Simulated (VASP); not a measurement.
# EuHg2 (P6/mmm) in VASP: single point with PBEsol

Aim: the single point of EuHg2 with PBEsol.

Program: VASP 6.6.1. These are calculated values, not measurements. Logs are shortened: lines on timing, memory, paths and dates and some standing lists are left out, and cuts for length are marked.

## Step 1: The cell of the first run

The structure is hexagonal, space group P6/mmm (No. 191). Conventional cell: a = 4.970 Å, b = 4.970 Å, c = 3.705 Å, α = 90.00°, β = 90.00°, γ = 120.00°. Within 4.5 Å of Eu (site symmetry 6/mmm) lie 12 Hg at 3.42 Å and 2 Eu at 3.71 Å. Within 3.8 Å of Hg (site symmetry -6m2) lie 5 Hg at 2.87 to 3.71 Å and 6 Eu at 3.42 Å.

## Step 2: Single point, PBEsol, collinear spin, ferromagnetic start

INCAR

```
SYSTEM = EuHg2
  PREC = Accurate
  ENCUT = 520
  EDIFF = 1E-7
  ISMEAR = 1
  SIGMA = 0.1
  LREAL = .FALSE.
  LASPH = .TRUE.
  NELM = 150
  ALGO = Normal
  ISIF = 2
  LWAVE = .FALSE.
  LCHARG = .FALSE.
  ISPIN = 2
  MAGMOM = 7 0 0
  LORBIT = 11
  LMAXMIX = 6
  GGA = PS
  NBANDS = 32
```

KPOINTS

```
Automatic mesh
0
G
  7 7 8
  0 0 0
```

POSCAR

```
EuHg2
1.0
    4.9700000000      0.0000000000      0.0000000000
   -2.4850000000      4.3041460000      0.0000000000
    0.0000000000      0.0000000000      3.7050000000
Eu Hg
1 2
Direct
    0.0000000000      0.0000000000      0.0000000000
    0.3333330000      0.6666670000      0.5000000000
    0.6666670000      0.3333330000      0.5000000000
```

Potentials or basis: VASP PAW PBE potentials, release 64 (Eu, Hg).

Command:

```console
$ cat potpaw_PBE.64/Eu/POTCAR potpaw_PBE.64/Hg/POTCAR > POTCAR
$ mpirun -np 1 vasp_std > vasp.out
```

OUTCAR:

```text
SYSTEM = EuHg2
   PREC = Accurate
   ENCUT = 520
   EDIFF = 1E-7
   ISMEAR = 1
   LREAL = .FALSE.
   LASPH = .TRUE.
   NELM = 150
   ISIF = 2
   ISPIN = 2
   LORBIT = 11
   GGA = PS

 ion  position               nearest neighbor table
   1  0.000  0.000  0.000-   2 3.42   3 3.42   2 3.42   3 3.42   2 3.42   2 3.42   3 3.42   3 3.42
                             3 3.42   3 3.42   2 3.42   2 3.42
   2  0.333  0.667  0.500-   3 2.87   3 2.87   3 2.87   1 3.42   1 3.42   1 3.42   1 3.42   1 3.42
                             1 3.42
   3  0.667  0.333  0.500-   2 2.87   2 2.87   2 2.87   1 3.42   1 3.42   1 3.42   1 3.42   1 3.42
                             1 3.42

  LATTYP: Found a hexagonal cell.
 ALAT       =     4.9700000000
 C/A-ratio  =     0.7454728370

  Lattice vectors:

 A1 = (   4.9700000000,   0.0000000000,   0.0000000000)
 A2 = (  -2.4850000000,   4.3041460000,   0.0000000000)
 A3 = (   0.0000000000,   0.0000000000,   3.7050000000)

Analysis of symmetry for initial positions (statically):
=====================================================================
 Subroutine PRICEL returns:
 Original cell was already a primitive cell.

 Routine SETGRP: Setting up the symmetry group for a
 hexagonal supercell.

 Subroutine GETGRP returns: Found 24 space group operations
 (whereof 24 operations were pure point group operations)
 out of a pool of 24 trial point group operations.

The static configuration has the point symmetry D_6h.

Analysis of symmetry for dynamics (positions and initial velocities):
=====================================================================
 Subroutine PRICEL returns:
 Original cell was already a primitive cell.

 Routine SETGRP: Setting up the symmetry group for a
 hexagonal supercell.

 Subroutine GETGRP returns: Found 24 space group operations
 (whereof 24 operations were pure point group operations)
 out of a pool of 24 trial point group operations.

The dynamic configuration has the point symmetry D_6h.

Analysis of structural, dynamic, and magnetic symmetry:
=====================================================================
 Subroutine PRICEL returns:
 Original cell was already a primitive cell.

 Routine SETGRP: Setting up the symmetry group for a
 hexagonal supercell.

 Subroutine GETGRP returns: Found 24 space group operations
 (whereof 24 operations were pure point group operations)
 out of a pool of 24 trial point group operations.

The overall configuration has the point symmetry D_6h.

 Subroutine INISYM returns: Found 24 space group operations
 (whereof 24 operations are pure point group operations),
 and found     1 'primitive' translations

----------------------------------------------------------------------------------------

                                     Primitive cell

  volume of cell :      79.2559

  direct lattice vectors                    reciprocal lattice vectors
     4.970000000  0.000000000  0.000000000     0.201207243  0.116167063  0.000000000
    -2.485000000  4.304146000  0.000000000     0.000000000  0.232334126  0.000000000
     0.000000000  0.000000000  3.705000000     0.000000000  0.000000000  0.269905533

  length of vectors
     4.970000000  4.969999778  3.705000000     0.232334116  0.232334126  0.269905533

  position of ions in fractional coordinates (direct lattice)
     0.000000000  0.000000000  0.000000000
     0.333333000  0.666667000  0.500000000
     0.666667000  0.333333000  0.500000000

  ion indices of the primitive-cell ions
   primitive index   ion index
                 1           1
                 2           2
                 3           3

----------------------------------------------------------------------------------------

 KPOINTS: Automatic mesh

Automatic generation of k-mesh.
 Grid dimensions read from file:
 generate k-points for:    7    7    8

 Generating k-lattice:

  Cartesian coordinates                     Fractional coordinates (reciprocal lattice)
     0.028743892  0.016595295  0.000000000     0.142857143  0.000000000  0.000000000
     0.000000000  0.033190589  0.000000000     0.000000000  0.142857143  0.000000000
     0.000000000  0.000000000  0.033738192     0.000000000  0.000000000  0.125000000

  Length of vectors
     0.033190588  0.033190589  0.033738192

  Shift w.r.t. Gamma in fractional coordinates (k-lattice)
     0.000000000  0.000000000  0.000000000

 Subroutine IBZKPT returns following result:
 ===========================================

 Found     40 irreducible k-points:

 Following reciprocal coordinates:
            Coordinates               Weight
  0.000000  0.000000  0.000000      1.000000
  0.142857  0.000000  0.000000      6.000000
  0.285714  0.000000  0.000000      6.000000
  0.428571  0.000000  0.000000      6.000000
  0.142857  0.142857  0.000000      6.000000
  0.285714  0.142857  0.000000     12.000000
[... 16 lines left out ...]
  0.428571  0.142857  0.250000     12.000000
  0.285714  0.285714  0.250000     12.000000
 [... further k-points ...]
   k-points           NKPTS =     40   k-points in BZ     NKDIM =     40   number of bands    NBANDS=     32
   number of dos      NEDOS =    301   number of ions     NIONS =      3
   total plane-waves  NPLWV =  44800
   dimension x,y,z NGX =    40 NGY =   40 NGZ =   28
   dimension x,y,z NGXF=    80 NGYF=   80 NGZF=   56
   ions per type =               1   2
   NGX,Y,Z   is equivalent  to a cutoff of  13.38, 13.38, 12.56 a.u.
   NGXF,Y,Z  is equivalent  to a cutoff of  26.76, 26.76, 25.13 a.u.
 SYSTEM =  EuHg2
   PREC   = accura    normal or accurate (medium, high low for compatibility)
   ISTART =      0    job   : 0-new  1-cont  2-samecut
   ICHARG =      2    charge: 1-file 2-atom 10-const
   ISPIN  =      2    spin polarized calculation?
   LNONCOLLINEAR =      F non collinear calculations
   LSORBIT =      F    spin-orbit coupling
   LASPH  =      T    aspherical Exc in radial PAW
   ENCUT  =  520.0 eV  38.22 Ry    6.18 a.u.   9.24  9.24  6.89*2*pi/ulx,y,z
   NELM   =    150;   NELMIN=  2; NELMDL= -5     # of ELM steps
   EDIFF  = 0.1E-06   stopping-criterion for ELM
   LREAL  =      F    real-space projection
   EDIFFG = 0.1E-05   stopping-criterion for IOM
   NSW    =      0    number of steps for IOM
   IBRION =     -1    ionic relax: 0-MD 1-quasi-New 2-CG
   NFREE  =      0    steps in history (QN), initial steepest desc. (CG)
   ISIF   =      2    stress and relaxation
   ISYM   =      2    0-nonsym 1-usesym 2-fastsym
   POTIM  = 0.5000    time-step for ionic-motion
   TEBEG  =    0.0;   TEEND  =   0.0 temperature during run
   PSTRESS=    0.0 pullay stress
   NELECT =      41.0000    total number of electrons
   NUPDOWN=      -1.0000    fix difference up-down
   EMIN   =  10.00;   EMAX   =-10.00  energy-range for DOS
   EFERMI =   0.00;   METHOD = LEGACY
   ISMEAR =     1;   SIGMA  =   0.10  broadening in eV -4-tet -1-fermi 0-gaus
   EFERMI_NEDOS =   21; number of points for ismear=-14 and -15
   IALGO  =     38    algorithm
   IMIX   =      4    mixing-type and parameters
     AMIX     =   0.40;   BMIX     =  1.00
     AMIX_MAG =   1.60;   BMIX_MAG =  1.00
  volume/ion in A,a.u.               =      26.42       178.28
  Fermi-wavevector in a.u.,A,eV,Ry     =   1.314192  2.483463 23.498641  1.727101
  Thomas-Fermi vector in A             =   2.444462
   LORBIT       =     11    0 simple, 1 ext, 2 COOP (PROOUT), +10 PAW based schemes
   GGA     = PS    functional components
   LHFCALC =     F    Hartree Fock is set to
   AEXX    =    0.0000 exact exchange contribution
   IVDW    =     0    specifies the selected vdW correction
   LEPSILON=     F    determine dielectric tensor
   LRPA    =     F    only Hartree local field effects (RPA)
 spin polarized calculation
 Methfessel and Paxton  Order N= 1 SIGMA  =   0.10
  energy-cutoff  :      520.00
  volume of cell :       79.26
 maximum number of plane-waves:      2168
 NGX is ok and might be reduce to    40
   NGX = 19   NGY = 19   NGZ = 13

 number of electron      41.0000002 magnetization       7.1047826

 Free energy of the ion-electron system (eV)
  ---------------------------------------------------
  ext. energy  EPLUGINS =         0.00000000
  ---------------------------------------------------
  free energy    TOTEN  =       -14.49522586 eV

  energy without entropy =      -14.49394952  energy(sigma->0) =      -14.49480042

 E-fermi :   3.0147     XC(G=0): -10.6410

 val. band max:        2.9990131425   @ k =   0.4286   0.0000   0.3750
 cond. band min:       3.0155871801   @ k =   0.2857   0.0000   0.5000
 fundamental gap:      0.0165740376
 Fermi energy:         3.0146771000

 spin component 1

 k-point     1 :       0.0000    0.0000    0.0000
  band No.  band energies     occupation
      1     -38.4749      1.00000
      2     -17.2437      1.00000
      3     -17.2437      1.00000
      4     -17.0902      1.00000
      5      -5.6010      1.00000
      6      -4.6724      1.00000
[... 829 lines left out ...]
     31       8.0722      0.00000
     32      10.3602      0.00000

 [... further k-points ...]

 spin component 2

 k-point     1 :       0.0000    0.0000    0.0000
  band No.  band energies     occupation
      1     -35.4137      1.00000
      2     -15.0146      1.00000
      3     -15.0146      1.00000
      4     -14.8069      1.00000
      5      -5.4862      1.00000
      6      -4.5924      1.00000
[... 829 lines left out ...]
     31       8.9480      0.00000
     32      11.0635      0.00000

 [... further k-points ...]

------------------------ aborting loop because EDIFF is reached ----------------------------------------

  FORCE on cell =-STRESS in cart. coord.  units (eV):
  Direction    XX          YY          ZZ          XY          YZ          ZX
  --------------------------------------------------------------------------------------
  -------------------------------------------------------------------------------------
  Total       -0.7353629     -0.7353628     -1.1672795      0.0000000     -0.0000000      0.0000000
  in kB      -14.8655398    -14.8655381    -23.5968401      0.0000000     -0.0000000      0.0000000
  external PRESSURE =     -17.7759727 kB  Pullay stress =       0.0000000 kB

 VOLUME and BASIS-vectors are now :
 -----------------------------------------------------------------------------
  energy-cutoff  :      520.00
  volume of cell :       79.26
      direct lattice vectors                 reciprocal lattice vectors
     4.970000000  0.000000000  0.000000000     0.201207243  0.116167063  0.000000000
    -2.485000000  4.304146000  0.000000000     0.000000000  0.232334126  0.000000000
     0.000000000  0.000000000  3.705000000     0.000000000  0.000000000  0.269905533

 POSITION                                       TOTAL-FORCE (eV/Angst)
 -----------------------------------------------------------------------------------
      0.00000      0.00000      0.00000        -0.000000      0.000000      0.000000
     -0.00000      2.86943      1.85250        -0.000000     -0.000000      0.000000
      2.48500      1.43471      1.85250         0.000000      0.000000      0.000000
 -----------------------------------------------------------------------------------
    total drift:                                0.000000      0.000000      0.000000

  FREE ENERGIE OF THE ION-ELECTRON SYSTEM (eV)
  ---------------------------------------------------
  free  energy   TOTEN  =       -14.4952258622 eV

  energy  without entropy=      -14.4939495242  energy(sigma->0) =      -14.49480042

 total charge

# of ion       s       p       d       f       tot
--------------------------------------------------
    1        2.042   5.710   0.301   6.629  14.682
    2        0.864   0.422   9.250   0.000  10.536
    3        0.864   0.422   9.250   0.000  10.536
--------------------------------------------------
tot          3.769   6.554  18.802   6.629  35.755

 magnetization (x)

# of ion       s       p       d       f       tot
--------------------------------------------------
    1       -0.006  -0.095   0.086   6.610   6.595
    2       -0.013   0.024   0.001   0.000   0.011
    3       -0.013   0.024   0.001   0.000   0.011
--------------------------------------------------
tot         -0.033  -0.047   0.087   6.610   6.618
```

It took 4.5 min on 1 thread of Intel Xeon Platinum 8259CL at 2.50GHz (Skylake/Cascade Lake), shared host; peak memory 0.35 GiB.

What came out:

- Free energy: -14.4952 eV
- Pressure: -1.8 GPa
- Net moment: 7.10 μB per cell
- Site moments: Eu +6.59; Hg +0.01 μB
- Valence electrons inside the program's atomic spheres: Eu 14.68; Hg 10.54

Caveat: the PAW data sets were made with another functional, which shifts forces and pressure a little; spin-orbit coupling is left out, which moves the levels of the heavy elements; semilocal functionals describe open f shells poorly, which spoils levels, moments and volumes.
